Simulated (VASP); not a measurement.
# VRu (Pm-3m) in VASP: notebook

One crystal, VRu, is run at these levels: PBE; tasks: single point.

Everything below comes from runs of VASP 6.6.1. Logs are shortened: lines on timing, memory, paths and dates and some standing lists are left out, and cuts for length are marked.

**1. The cell of the first run**

It takes space group Pm-3m (No. 221, cubic). Conventional cell: a = 3.007 Å, b = 3.007 Å, c = 3.007 Å, α = 90.00°, β = 90.00°, γ = 90.00°. V (site symmetry m-3m) is surrounded by 8 Ru at 2.60 Å. Ru (site symmetry m-3m) has 8 V at 2.60 Å as nearest neighbours.

**2. Single point, PBE, collinear spin, typed start**

INCAR

```
SYSTEM = VRu
  PREC = Accurate
  ENCUT = 520
  EDIFF = 1E-6
  ISMEAR = -1
  SIGMA = 0.05
  LREAL = .FALSE.
  LASPH = .TRUE.
  NELM = 150
  ALGO = Normal
  ISIF = 2
  LWAVE = .FALSE.
  LCHARG = .FALSE.
  ISPIN = 2
  MAGMOM = 1.5 0
  LORBIT = 11
  LMAXMIX = 4
  GGA = PE
  NBANDS = 24
```

KPOINTS

```
Automatic mesh
0
G
  11 11 11
  0 0 0
```

POSCAR

```
VRu
1.0
    3.0067620980      0.0000000000      0.0000000000
    0.0000000000      3.0067620980      0.0000000000
    0.0000000000      0.0000000000      3.0070441719
V Ru
1 1
Direct
    0.5000000000      0.5000000000      0.5000000000
    0.0000000000      0.0000000000      0.0000000000
```

Potentials or basis: VASP PAW PBE potentials, release 64 (V_sv, Ru_pv).

Run with:

```console
> cat potpaw_PBE.64/V_sv/POTCAR potpaw_PBE.64/Ru_pv/POTCAR > POTCAR
> mpirun -np 1 vasp_std > vasp.out
```

OUTCAR:

```text
SYSTEM = VRu
   PREC = Accurate
   ENCUT = 520
   EDIFF = 1E-6
   ISMEAR = -1
   LREAL = .FALSE.
   LASPH = .TRUE.
   NELM = 150
   ISIF = 2
   ISPIN = 2
   LORBIT = 11
   GGA = PE

 ion  position               nearest neighbor table
   1  0.500  0.500  0.500-   2 2.60   2 2.60   2 2.60   2 2.60   2 2.60   2 2.60   2 2.60   2 2.60

   2  0.000  0.000  0.000-   1 2.60   1 2.60   1 2.60   1 2.60   1 2.60   1 2.60   1 2.60   1 2.60

  LATTYP: Found a simple tetragonal cell.
 ALAT       =     3.0067620980
 C/A-ratio  =     1.0000938132

  Lattice vectors:

 A1 = (   3.0067620980,   0.0000000000,   0.0000000000)
 A2 = (   0.0000000000,   3.0067620980,   0.0000000000)
 A3 = (   0.0000000000,   0.0000000000,   3.0070441719)

Analysis of symmetry for initial positions (statically):
=====================================================================
 Subroutine PRICEL returns:
 Original cell was already a primitive cell.

 Routine SETGRP: Setting up the symmetry group for a
 simple tetragonal supercell.

 Subroutine GETGRP returns: Found 16 space group operations
 (whereof 16 operations were pure point group operations)
 out of a pool of 16 trial point group operations.

The static configuration has the point symmetry D_4h.

Analysis of symmetry for dynamics (positions and initial velocities):
=====================================================================
 Subroutine PRICEL returns:
 Original cell was already a primitive cell.

 Routine SETGRP: Setting up the symmetry group for a
 simple tetragonal supercell.

 Subroutine GETGRP returns: Found 16 space group operations
 (whereof 16 operations were pure point group operations)
 out of a pool of 16 trial point group operations.

The dynamic configuration has the point symmetry D_4h.

Analysis of structural, dynamic, and magnetic symmetry:
=====================================================================
 Subroutine PRICEL returns:
 Original cell was already a primitive cell.

 Routine SETGRP: Setting up the symmetry group for a
 simple tetragonal supercell.

 Subroutine GETGRP returns: Found 16 space group operations
 (whereof 16 operations were pure point group operations)
 out of a pool of 16 trial point group operations.

The overall configuration has the point symmetry D_4h.

 Subroutine INISYM returns: Found 16 space group operations
 (whereof 16 operations are pure point group operations),
 and found     1 'primitive' translations

----------------------------------------------------------------------------------------

                                     Primitive cell

  volume of cell :      27.1855

  direct lattice vectors                    reciprocal lattice vectors
     3.006762098  0.000000000  0.000000000     0.332583679  0.000000000  0.000000000
     0.000000000  3.006762098  0.000000000     0.000000000  0.332583679  0.000000000
     0.000000000  0.000000000  3.007044172     0.000000000  0.000000000  0.332552481

  length of vectors
     3.006762098  3.006762098  3.007044172     0.332583679  0.332583679  0.332552481

  position of ions in fractional coordinates (direct lattice)
     0.500000000  0.500000000  0.500000000
     0.000000000  0.000000000  0.000000000

  ion indices of the primitive-cell ions
   primitive index   ion index
                 1           1
                 2           2

----------------------------------------------------------------------------------------

 KPOINTS: Automatic mesh

Automatic generation of k-mesh.
 Grid dimensions read from file:
 generate k-points for:   11   11   11

 Generating k-lattice:

  Cartesian coordinates                     Fractional coordinates (reciprocal lattice)
     0.030234880  0.000000000  0.000000000     0.090909091  0.000000000  0.000000000
     0.000000000  0.030234880  0.000000000     0.000000000  0.090909091  0.000000000
     0.000000000  0.000000000  0.030232044     0.000000000  0.000000000  0.090909091

  Length of vectors
     0.030234880  0.030234880  0.030232044

  Shift w.r.t. Gamma in fractional coordinates (k-lattice)
     0.000000000  0.000000000  0.000000000

 Subroutine IBZKPT returns following result:
 ===========================================

 Found    126 irreducible k-points:

 Following reciprocal coordinates:
            Coordinates               Weight
  0.000000  0.000000  0.000000      1.000000
  0.090909  0.000000  0.000000      4.000000
  0.181818  0.000000  0.000000      4.000000
  0.272727  0.000000  0.000000      4.000000
  0.363636  0.000000  0.000000      4.000000
  0.454545  0.000000  0.000000      4.000000
[... 16 lines left out ...]
  0.090909  0.000000  0.090909      8.000000
  0.181818  0.000000  0.090909      8.000000
 [... further k-points ...]
   k-points           NKPTS =    126   k-points in BZ     NKDIM =    126   number of bands    NBANDS=     24
   number of dos      NEDOS =    301   number of ions     NIONS =      2
   total plane-waves  NPLWV =  13824
   dimension x,y,z NGX =    24 NGY =   24 NGZ =   24
   dimension x,y,z NGXF=    48 NGYF=   48 NGZF=   48
   ions per type =               1   1
   NGX,Y,Z   is equivalent  to a cutoff of  13.27, 13.27, 13.27 a.u.
   NGXF,Y,Z  is equivalent  to a cutoff of  26.54, 26.54, 26.54 a.u.
 SYSTEM =  VRu
   PREC   = accura    normal or accurate (medium, high low for compatibility)
   ISTART =      0    job   : 0-new  1-cont  2-samecut
   ICHARG =      2    charge: 1-file 2-atom 10-const
   ISPIN  =      2    spin polarized calculation?
   LNONCOLLINEAR =      F non collinear calculations
   LSORBIT =      F    spin-orbit coupling
   LASPH  =      T    aspherical Exc in radial PAW
   ENCUT  =  520.0 eV  38.22 Ry    6.18 a.u.   5.59  5.59  5.59*2*pi/ulx,y,z
   NELM   =    150;   NELMIN=  2; NELMDL= -5     # of ELM steps
   EDIFF  = 0.1E-05   stopping-criterion for ELM
   LREAL  =      F    real-space projection
   EDIFFG = 0.1E-04   stopping-criterion for IOM
   NSW    =      0    number of steps for IOM
   IBRION =     -1    ionic relax: 0-MD 1-quasi-New 2-CG
   NFREE  =      0    steps in history (QN), initial steepest desc. (CG)
   ISIF   =      2    stress and relaxation
   ISYM   =      2    0-nonsym 1-usesym 2-fastsym
   POTIM  = 0.5000    time-step for ionic-motion
   TEBEG  =    0.0;   TEEND  =   0.0 temperature during run
   PSTRESS=    0.0 pullay stress
   NELECT =      27.0000    total number of electrons
   NUPDOWN=      -1.0000    fix difference up-down
   EMIN   =  10.00;   EMAX   =-10.00  energy-range for DOS
   EFERMI =   0.00;   METHOD = LEGACY
   ISMEAR =    -1;   SIGMA  =   0.05  broadening in eV -4-tet -1-fermi 0-gaus
   EFERMI_NEDOS =   21; number of points for ismear=-14 and -15
   IALGO  =     38    algorithm
   IMIX   =      4    mixing-type and parameters
     AMIX     =   0.40;   BMIX     =  1.00
     AMIX_MAG =   1.60;   BMIX_MAG =  1.00
  volume/ion in A,a.u.               =      13.59        91.73
  Fermi-wavevector in a.u.,A,eV,Ry     =   1.633366  3.086614 36.298760  2.667884
  Thomas-Fermi vector in A             =   2.725183
   LORBIT       =     11    0 simple, 1 ext, 2 COOP (PROOUT), +10 PAW based schemes
   GGA     = PE    functional components
   LHFCALC =     F    Hartree Fock is set to
   AEXX    =    0.0000 exact exchange contribution
   IVDW    =     0    specifies the selected vdW correction
   LEPSILON=     F    determine dielectric tensor
   LRPA    =     F    only Hartree local field effects (RPA)
 spin polarized calculation
  energy-cutoff  :      520.00
  volume of cell :       27.19
 maximum number of plane-waves:       743
 NGX is ok and might be reduce to    24
   NGX = 11   NGY = 11   NGZ = 11

 number of electron      26.9999990 magnetization       0.5060375

 Free energy of the ion-electron system (eV)
  ---------------------------------------------------
  ext. energy  EPLUGINS =         0.00000000
  ---------------------------------------------------
  free energy    TOTEN  =       -18.69173536 eV

  energy without entropy =      -18.66863686  energy(sigma->0) =      -18.68018611

 E-fermi :  11.8652     XC(G=0): -13.4936

 val. band max:       11.8630896287   @ k =   0.3636   0.1818   0.1818
 cond. band min:      11.8672713898   @ k =   0.2727   0.1818   0.0000
 fundamental gap:      0.0041817610
 Fermi energy:        11.8651737154

 spin component 1

 k-point     1 :       0.0000    0.0000    0.0000
  band No.  band energies     occupation
      1     -53.2293      1.00000
      2     -31.2901      1.00000
      3     -31.2898      1.00000
      4     -31.2898      1.00000
      5     -26.9590      1.00000
      6     -26.9589      1.00000
[... 16 lines left out ...]
     23      29.4026      0.00000
     24      29.4044      0.00000

 k-point     2 :       0.0909    0.0000    0.0000
  band No.  band energies     occupation
      1     -53.2283      1.00000
      2     -31.3027      1.00000
      3     -31.2872      1.00000
      4     -31.2870      1.00000
      5     -26.9742      1.00000
      6     -26.9605      1.00000
[... 16 lines left out ...]
     23      28.9235      0.00000
     24      29.5601      0.00000

 k-point     3 :       0.1818    0.0000    0.0000
  band No.  band energies     occupation
      1     -53.2256      1.00000
      2     -31.3370      1.00000
      3     -31.2795      1.00000
      4     -31.2793      1.00000
      5     -27.0151      1.00000
      6     -26.9646      1.00000
[... 16 lines left out ...]
     23      28.2846      0.00000
     24      29.4632      0.00000
[... 514 lines left out ...]
 k-point    23 :       0.0909    0.0000    0.0909
  band No.  band energies     occupation
      1     -53.2273      1.00000
      2     -31.3048      1.00000
      3     -31.2958      1.00000
      4     -31.2842      1.00000
      5     -26.9821      1.00000
      6     -26.9681      1.00000
[... 16 lines left out ...]
     23      28.8817      0.00000
     24      29.4701      0.00000

 k-point    24 :       0.1818    0.0000    0.0909
  band No.  band energies     occupation
      1     -53.2246      1.00000
      2     -31.3369      1.00000
      3     -31.2925      1.00000
      4     -31.2768      1.00000
      5     -27.0176      1.00000
      6     -26.9741      1.00000
[... 16 lines left out ...]
     23      28.3427      0.00000
     24      29.6386      0.00000

 [... further k-points ...]

 spin component 2

 k-point     1 :       0.0000    0.0000    0.0000
  band No.  band energies     occupation
      1     -52.7167      1.00000
      2     -31.3278      1.00000
      3     -31.3276      1.00000
      4     -31.3276      1.00000
      5     -26.4540      1.00000
      6     -26.4539      1.00000
[... 16 lines left out ...]
     23      29.5408      0.00000
     24      29.5427      0.00000

 k-point     2 :       0.0909    0.0000    0.0000
  band No.  band energies     occupation
      1     -52.7157      1.00000
      2     -31.3406      1.00000
      3     -31.3252      1.00000
      4     -31.3249      1.00000
      5     -26.4693      1.00000
      6     -26.4553      1.00000
[... 16 lines left out ...]
     23      29.0568      0.00000
     24      29.6939      0.00000

 k-point     3 :       0.1818    0.0000    0.0000
  band No.  band energies     occupation
      1     -52.7130      1.00000
      2     -31.3754      1.00000
      3     -31.3180      1.00000
      4     -31.3178      1.00000
      5     -26.5105      1.00000
      6     -26.4588      1.00000
[... 16 lines left out ...]
     23      28.4280      0.00000
     24      29.5855      0.00000
[... 514 lines left out ...]
 k-point    23 :       0.0909    0.0000    0.0909
  band No.  band energies     occupation
      1     -52.7147      1.00000
      2     -31.3424      1.00000
      3     -31.3345      1.00000
      4     -31.3224      1.00000
      5     -26.4765      1.00000
      6     -26.4636      1.00000
[... 16 lines left out ...]
     23      29.0183      0.00000
     24      29.5932      0.00000

 k-point    24 :       0.1818    0.0000    0.0909
  band No.  band energies     occupation
      1     -52.7119      1.00000
      2     -31.3751      1.00000
      3     -31.3314      1.00000
      4     -31.3155      1.00000
      5     -26.5124      1.00000
      6     -26.4691      1.00000
[... 16 lines left out ...]
     23      28.4859      0.00000
     24      29.7590      0.00000

 [... further k-points ...]

------------------------ aborting loop because EDIFF is reached ----------------------------------------

  FORCE on cell =-STRESS in cart. coord.  units (eV):
  Direction    XX          YY          ZZ          XY          YZ          ZX
  --------------------------------------------------------------------------------------
  -------------------------------------------------------------------------------------
  Total        0.0372121      0.0372121      0.0352195      0.0000000      0.0000000     -0.0000000
  in kB        2.1930914      2.1930914      2.0756565      0.0000000      0.0000000     -0.0000000
  external PRESSURE =       2.1539464 kB  Pullay stress =       0.0000000 kB

 VOLUME and BASIS-vectors are now :
 -----------------------------------------------------------------------------
  energy-cutoff  :      520.00
  volume of cell :       27.19
      direct lattice vectors                 reciprocal lattice vectors
     3.006762098  0.000000000  0.000000000     0.332583679  0.000000000  0.000000000
     0.000000000  3.006762098  0.000000000     0.000000000  0.332583679  0.000000000
     0.000000000  0.000000000  3.007044172     0.000000000  0.000000000  0.332552481

 POSITION                                       TOTAL-FORCE (eV/Angst)
 -----------------------------------------------------------------------------------
      1.50338      1.50338      1.50352         0.000000      0.000000      0.000000
      0.00000      0.00000      0.00000         0.000000      0.000000      0.000000
 -----------------------------------------------------------------------------------
    total drift:                                0.000000      0.000000     -0.000000

  FREE ENERGIE OF THE ION-ELECTRON SYSTEM (eV)
  ---------------------------------------------------
  free  energy   TOTEN  =       -18.6917353635 eV

  energy  without entropy=      -18.6686368597  energy(sigma->0) =      -18.68018611

 total charge

# of ion       s       p       d       tot
------------------------------------------
    1        2.327   6.255   2.987  11.568
    2        0.409   6.292   6.000  12.701
--------------------------------------------------
tot          2.735  12.547   8.986  24.269

 magnetization (x)

# of ion       s       p       d       tot
------------------------------------------
    1        0.007   0.006   0.503   0.516
    2       -0.001   0.007  -0.060  -0.054
--------------------------------------------------
tot          0.006   0.014   0.442   0.462
```

Run time: 2.3 min. Hardware: 1 thread of Intel Xeon Platinum 8259CL at 2.50GHz (Skylake/Cascade Lake), shared host; peak memory 0.25 GiB.

Results:

| Quantity | Value |
| --- | --- |
| Free energy | -18.6917 eV |
| Pressure | 0.2 GPa |
| Band gap on the k mesh | none (metal or under the smearing width) |
| Net moment | 0.51 μB per cell |
| Site moments | V +0.52; Ru -0.05 μB |
| Valence electrons inside the program's atomic spheres | V 11.57; Ru 12.70 |

**3. Single point, PBE, collinear spin, typed start (cell and atoms relaxed from 1.08 times the given volume)**

INCAR

```
SYSTEM = VRu
ALGO = Fast ; EDIFF = 1E-6
ENCUT = 520 ; GGA = PE
ISIF = 2 ; ISMEAR = -1
ISPIN = 2 ; LASPH = .True.
LCHARG = .False. ; LMAXMIX = 4
LORBIT = 11 ; LREAL = .False.
LWAVE = .False. ; MAGMOM = 1.5 0
NBANDS = 24 ; NELM = 150
PREC = Accurate ; SIGMA = 0.05
```

KPOINTS

```
k-points
0
Gamma
  11 11 11
  0 0 0
```

POSCAR

```
VRu
1.0
    3.0070507770      0.0000000000      0.0000000000
    0.0000000000      3.0070507770      0.0000000000
    0.0000000000      0.0000000000      3.0071695482
V Ru
1 1
Direct
    0.5000000000      0.5000000000      0.5000000000
    0.0000000000      0.0000000000      0.0000000000
```

Potentials or basis: VASP PAW PBE potentials, release 64 (V_sv, Ru_pv).

Run with:

```console
> cat potpaw_PBE.64/V_sv/POTCAR potpaw_PBE.64/Ru_pv/POTCAR > POTCAR
> mpirun -np 1 vasp_std > vasp.out
```

Run time: 78 s. Hardware: 1 thread of Intel Xeon Platinum 8488C (Sapphire Rapids), shared host; peak memory 0.24 GiB.

It converged, with:

```yaml
Free_energy: -18.6917 eV
Pressure: 0.1 GPa
Band_gap_on_the_k_mesh: none (metal or under the smearing width)
Net_moment: 0.51 μB per cell
Site_moments: V +0.52; Ru -0.05 μB
Valence_electrons_inside_the_program's_atomic_spheres: V 11.57; Ru 12.70
```

Levels at points of the mesh, in eV from the Fermi level:
Spin up:
```csv
k point,band 12,band 13,band 14,band 15,band 16,band 17
"(0.00, 0.00, 0.00)",-2.13,-2.13,0.54,0.54,2.01,2.01
```
Spin down:
```
           k point  band 11  band 12  band 13  band 14  band 15  band 16
(0.00, 0.00, 0.00)    -2.00    -2.00    -2.00     0.78     0.78     2.40
```
